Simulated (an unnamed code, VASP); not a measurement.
# Cross-check of MgF2 (Sellaite) between VASP and the unnamed code, part 3 of 3

Wanted: the spread between two codes on one cell, functional and k mesh. The cell is taken from a series of runs on this material, whose earlier steps may have relaxed, scaled, displaced or heated it; both programs get it as it stands.

VASP 6.6.1 and the unnamed code.

So far: Starting point; VASP: zone-centre phonons, LDA.

## Step 3: unnamed code: zone-centre phonons, LDA

Level of this step: the unnamed code beside VASP: Kohn-Sham DFT, plane waves, LDA (unnamed code).

The unnamed code runs on its PAW soft_1 files.

The same cell, functional (in two slightly different forms) and mesh now go to the unnamed code, which takes its cutoff from its data sets.

File input.yaml:

```yaml
crystal:
  lattice:
    - [4.6556192126, 0.0, 0.0]
    - [0.0, 4.6556192126, 0.0]
    - [0.0, 0.0, 3.0605649684]
  atoms:
    - { symbol: F, position: [0.3041890244, 0.3041890244, 0.0] }
    - { symbol: F, position: [0.1958109756, 0.8041890244, 0.5] }
    - { symbol: F, position: [0.6958109756, 0.6958109756, 0.0] }
    - { symbol: F, position: [0.8041890244, 0.1958109756, 0.5] }
    - { symbol: Mg, position: [0.0, 0.0, 0.0] }
    - { symbol: Mg, position: [0.5, 0.5, 0.5] }
kpoints:
  mp_grid: { grid: [8, 8, 8] }
hamiltonian:
  xc: lda
  pseudopotentials: { kind: paw, paw: { folder: soft_1 }, xc_functional: pbe }
scf:
  occupations: { method: fixed }
output:
  eigenvalues: true
phonons:
  method: dfpt
  dielectric: true
  rigid_motions: translations
```

Command:

```console
> dft run input.yaml --threads 4 --pin off --max-ram 16384MiB --backend cpu --events-out ev --progress --plain --runs-dir out
```

Numbers of over 12 decimals in the logs are rounded to 6 here.

The log of the run:

```text
Engine: dft, x86_64-unknown-linux-gnu
Pseudopotentials: kind: paw
Pseudopotential: F, paw, valence charge 7, recommended cutoff 420 eV (normal), soft_1/F.paw
Pseudopotential: Mg, paw, valence charge 10, recommended cutoff 420 eV (normal), soft_1/Mg.paw
Functional definition: SPW92
  exchange = slater_x
  correlation = pw_c
Crystal: 6 atoms, lattice volume = 66.337 Å³
Basis set: ecut = 420 eV, 1275 PW (Γ), exchange–correlation on 64×64×48 points (8 copies of the dense FFT grid, shifted against one another)
Bands: 30, of which v1, the nominal top of the filled ones, is band 24 counted from 1 (23 counted from 0)
Symmetry: 16 space group operations
k-points: 260 of 512 (irreducible under 1 space group operation, time reversal used)
Non-local potential: F, projectors of the file, l = 0: 2, l = 1: 2, l = 2: 1
Non-local potential: Mg, projectors of the file, l = 0: 3, l = 1: 2, l = 2: 1
PAW form: soft (Blöchl's): semilocal exchange-correlation on the pseudo side does not see the compensation charge
PAW frozen core: F, regenerated for the run's functional, and the local potential with it (the file was generated under x = pbe(κ = 0.804, μ = 0.219515), c = pbe(β = 0.066725))
PAW frozen core: Mg, regenerated for the run's functional, and the local potential with it (the file was generated under x = pbe(κ = 0.804, μ = 0.219515), c = pbe(β = 0.066725))
PAW one-centre angular grid: F, 110 points (default); XC on 64 Gauss nodes
PAW one-centre angular grid: Mg, 110 points (default); XC on 64 Gauss nodes
Initial density: superposition of atomic densities (chi_scale 0.1, normalization cell, long waves kept (reshape's long-wave potential 0.01 eV rms))
Initial wavefunctions: pseudopotential atomic-orbital guess
Functional: x = slater, c = lda
SCF iter   1: F=—  HF=-6990.967931 eV  |F-HF|=—  |Δ(HF+E_count)|=         —  Δρ=1.18e-1  dr2=6.26e0  ethr=3.10e-3  ⟨swp⟩=4.9  Hψ=31763  notcnv=0  defer=1001
preconditioner: auto → Resta (q_TF=auto, 2.585 Å⁻¹)  ε∞=3.0  [insulator: Δε(μ)=5.333 eV  Ē_g=18.217 eV  n_scr=18 (ndim 8)  ℏωp=25.8 eV  f_vac=0.004  ε∞_Penn≈3.0]
SCF iter   2: F=—  HF=-6989.012261 eV  |F-HF|=—  |Δ(HF+E_count)|=    1.96e0  Δρ=4.76e-2  dr2=1.29e0  ethr=3.10e-3  ⟨swp⟩=3.0  Hψ=17095  notcnv=0  defer=996
SCF iter   3: F=—  HF=-6988.701754 eV  |F-HF|=—  |Δ(HF+E_count)|=   3.11e-1  Δρ=1.92e-2  dr2=2.79e-1  ethr=2.69e-3  ⟨swp⟩=3.0  Hψ=13965  notcnv=0  defer=827
SCF iter   4: F=—  HF=-6988.605693 eV  |F-HF|=—  |Δ(HF+E_count)|=   9.61e-2  Δρ=3.55e-3  dr2=1.12e-2  ethr=5.81e-4  ⟨swp⟩=2.4  Hψ=11317  notcnv=0  defer=989
SCF iter   5: F=—  HF=-6988.602957 eV  |F-HF|=—  |Δ(HF+E_count)|=   2.74e-3  Δρ=1.31e-3  dr2=7.44e-4  ethr=2.33e-5  ⟨swp⟩=3.3  Hψ=14733  notcnv=0  defer=1021
SCF iter   6: F=—  HF=-6988.603096 eV  |F-HF|=—  |Δ(HF+E_count)|=   1.39e-4  Δρ=1.53e-4  dr2=1.09e-5  ethr=1.55e-6  ⟨swp⟩=2.1  Hψ=8275  notcnv=0  defer=1035
SCF iter   7: F=—  HF=-6988.603102 eV  |F-HF|=—  |Δ(HF+E_count)|=   5.24e-6  Δρ=2.15e-5  dr2=2.07e-7  ethr=2.27e-8  ⟨swp⟩=2.0  Hψ=11248  notcnv=0  defer=769
SCF iter   8: F=—  HF=-6988.603102 eV  |F-HF|=—  |Δ(HF+E_count)|=   2.99e-8  Δρ=2.73e-6  dr2=5.32e-9  ethr=4.32e-10  ⟨swp⟩=2.3  Hψ=12556  notcnv=0  defer=507
SCF iter   9: F=-6988.603102 eV  HF=-6988.603102 eV  |F-HF|=5.91e-11  |Δ(HF+E_count)|=   3.68e-9  Δρ=3.77e-7  dr2=7.06e-11  ethr=1.00e-12  ⟨swp⟩=11.4  Hψ=53376  notcnv=0
SCF 1 converged in 9 iterations: F = -6988.603102 eV  dr2 = 7.06e-11
  greatest PAW one-centre occupation: 1.000 electrons in one spin orbital (limit 2), on the Mg atom at site 5 (counted from 0), in its partial waves of l = 1
DFPT response loops at Γ: preconditioner auto → none (the input reference at scf.mixing.eps_inf says where Resta's filter doesn't serve); β = 0.50; Broyden in place of MSR1
SCF converged after 9 iterations
Free energy (F): -6988.603102 eV
Harris-Foulkes:  -6988.603102 eV  (|F-HF|=5.91e-11)
Internal energy: -6988.603102 eV  (E = F + TS)
E sigma→0 (E₀):  -6988.603102 eV
Fermi energy:    1.825632 eV
--- Per-component energies (eV) ---
  E_band       = -839.765762
  E_kinetic    = 933.034510
  E_local      = -5539.888393  (includes V_loc(G=0)·N_el)
  E_nonlocal   = 748.012815
  E_hartree    = 1932.745478
  E_xc         = -356.410809
  E_vxc        = -461.920585  (∫ρ·V_xc dr)
  E_paw        = -1328.107718  (= ΣΔE_a)
  E_vpaw       = -384.497661  (= ΣTr[D̂ρ^β])
  E_aug_tail   = 0.002705  (compensation charges beyond the density's cutoff)
  E_ewald      = -3378.745655
  E_core_change = 0.753966  (= ΣΔE_core)
  E_smearing   = -0.000000  (= −TS)
  E_closure    = 0.000000  (closes the sum)
  Σ components = -6988.603102   (vs F -6988.603102, Δ=0.00e0)
--- Band table (eV; the first three rows and the last of 260) ---
  k-point 0: bands = [... 20 lower, 1.0830, 1.5040, 1.5040, 1.8256, 8.5145, 13.5966, 13.5966, 15.0333, ... 2 higher]
  k-point 1: bands = [... 20 lower, 0.7831, 1.4520, 1.4520, 1.7511, 8.9818, 13.9446, 13.9446, 15.2372, ... 2 higher]
  k-point 2: bands = [... 20 lower, 0.2112, 1.3042, 1.3042, 1.5262, 10.1474, 14.8151, 14.8151, 15.3578, ... 2 higher]
  k-point 259: bands = [... 20 lower, 1.2231, 1.2231, 1.3313, 1.3313, 14.6220, 14.6220, 14.6430, 14.6430, ... 2 higher]
--- Phonons (Γ-DFPT): 4 representative perturbations + reference, on 260 of 512 k-points (Σ response iterations 12) ---
  k mesh reduced under 1 symmetry operation, with k and −k counted as one. Each operation leaves every solved perturbation unchanged. A smaller set is not considered because the run solves the response to a homogeneous field
  ASR residual: 1.255e-4 → 0.000e0 eV/Å²; symmetrization residual: 2.284e-6 eV/Å²
  ASR residual per site (eV/Å²): 5.70e-5 5.70e-5 5.70e-5 5.70e-5 1.25e-4 1.25e-4
  Γ frequencies (cm⁻¹): 0.00 0.00 0.00 102.11 199.31 236.59 236.59 275.31 275.31 278.11 376.69 378.34 378.34 382.10 399.14 425.65 425.65 479.63
  ε∞ (high-frequency dielectric tensor):
        2.034765     0.000000     0.000000
        0.000000     2.034765     0.000000
        0.000000     0.000000     2.072104
  ε⁰ (static dielectric tensor: ions relaxed, cell fixed):
        5.872781    -0.000000    -0.000000
       -0.000000     5.872781     0.000000
       -0.000000     0.000000     5.025935
  ε⁰ − ε∞ (ionic part):
        3.838016    -0.000000    -0.000000
       -0.000000     3.838016     0.000000
       -0.000000     0.000000     2.953831
  softest optical mode at Γ: 102.11 cm⁻¹; the repairs (sum rule, projections) moved no ω² at Γ by more than (1.49 cm⁻¹)²
  Born effective charges Z* (e; rows j = field, columns β = displacement):
    site 0:
        -0.98964   -0.21450    0.00000
        -0.21450   -0.98964    0.00000
         0.00000    0.00000   -1.03793
    site 1:
        -0.98964    0.21450    0.00000
         0.21450   -0.98964    0.00000
         0.00000    0.00000   -1.03793
    site 2:
        -0.98964   -0.21450    0.00000
        -0.21450   -0.98964    0.00000
         0.00000    0.00000   -1.03793
    site 3:
        -0.98964    0.21450    0.00000
         0.21450   -0.98964    0.00000
         0.00000    0.00000   -1.03793
    site 4:
         1.97928    0.04773    0.00000
         0.04773    1.97928    0.00000
         0.00000    0.00000    2.07585
    site 5:
[...]
Z* charge neutrality: 6.340e-5 e pre-enforcement
  k-mesh period / interband length: 24.5 Å / 0.90 Å = 27.11 at k = (0.0000, 0.0000, 0.0000), direct gap 6.689 eV — 14 or more, which is no proof of convergence
  optical modes at Γ without the LO–TO term, one row a degenerate level:
      ω (cm⁻¹)  modes    IR ((D/Å)²/amu)
[...]
optical modes at Γ + LO–TO along q̂ = [1.0000, 0.0000, 0.0000]:
      ω (cm⁻¹)  modes    IR ((D/Å)²/amu)
[...]
optical modes at Γ + LO–TO along q̂ = [0.0000, 1.0000, 0.0000]:
      ω (cm⁻¹)  modes    IR ((D/Å)²/amu)
[...]
optical modes at Γ + LO–TO along q̂ = [0.0000, 0.0000, 1.0000]:
      ω (cm⁻¹)  modes    IR ((D/Å)²/amu)
[...]
275.31      2             0.0000
        278.11      1             0.0000
        376.69      1             0.0000
        378.34      2             7.5941
        399.14      1             0.0000
        425.65      2             9.9217
        479.63      1             0.0000
        595.09      1            13.4136
```

It took 46 s on 4 threads of Intel Xeon 6975P-C (Granite Rapids), shared host; peak memory 1.9 GiB.

## Step 4: Differences

Known differences besides the potentials themselves: the two LDA forms differ slightly; fixed occupations in the unnamed code, narrow Gaussian smearing in VASP; the data sets hold 48 valence electrons in the unnamed code (on its PAW soft_1 files) and 32 in VASP; the cutoff is 420 eV in the unnamed code and 600 eV in VASP; VASP's log shows a relativistic correction to its local exchange, the unnamed code's none. Total energies have different zeros and are not compared.

Compared:

```csv
quantity,unnamed code,VASP,difference
ε∞ xx,2.03,2.00,+1.97 %
ε∞ yy,2.03,2.00,+1.97 %
ε∞ zz,2.07,2.03,+2.18 %
Born charge of F1 (mean of the diagonal) (e),-1.01,-1.00,-0.01
Born charge of Mg5 (mean of the diagonal) (e),2.01,2.00,+0.01
```

Zone-centre modes by rising frequency (cm⁻¹; imaginary ones negative):

```csv
program,modes
unnamed code,"0.0, 0.0, 0.0, 102.1, 199.3, 236.6, 236.6, 275.3, 275.3, 278.1, 376.7, 378.3, 378.3, 382.1, 399.1, 425.6, 425.6, 479.6"
VASP,"-0.8, -0.1, -0.1, 103.9, 205.1, 239.3, 239.3, 279.7, 280.9, 280.9, 379.2, 381.2, 381.2, 387.8, 403.5, 428.9, 428.9, 481.3"
```

The two lists differ in the order or number of single and degenerate modes, so they aren't paired one by one; the r.m.s. figure in the results sets the two lists side by side in order.

## Step 5: What came out

- r.m.s. difference of the optical zone-centre modes, each program's sorted by frequency (zone-centre phonons, LDA): 3.7 cm⁻¹
- difference in ε∞ zz (zone-centre phonons, LDA): +2.2 %

In words: The r.m.s. difference of the optical zone-centre modes, each program's sorted by frequency is 3.7 cm⁻¹ (zone-centre phonons, LDA). The data sets hold unlike numbers of valence electrons (48 in the unnamed code and 32 in VASP), so part of the differences may come from the potentials. Among the rows given in per cent, the largest difference of the zone-centre phonons, LDA pair is in ε∞ zz, +2.2 %. How closely two codes agree says nothing of how well the functional describes the real material.

[Lines on the potential files, build, host, timing and source positions are cut from VASP's logs without a mark.]

[Logs are printed without paths, hosts, clocks, repeated set-up lines and the standing remarks that a program may print on its own settings, such as how far it seeks lower states.]

[Hosts, paths, dates, database ids (printed as entryN), source tags and the programs' standing remarks are cut or masked in the printed files.]

[VASP runs that did not converge can be left out without a line of their own.]
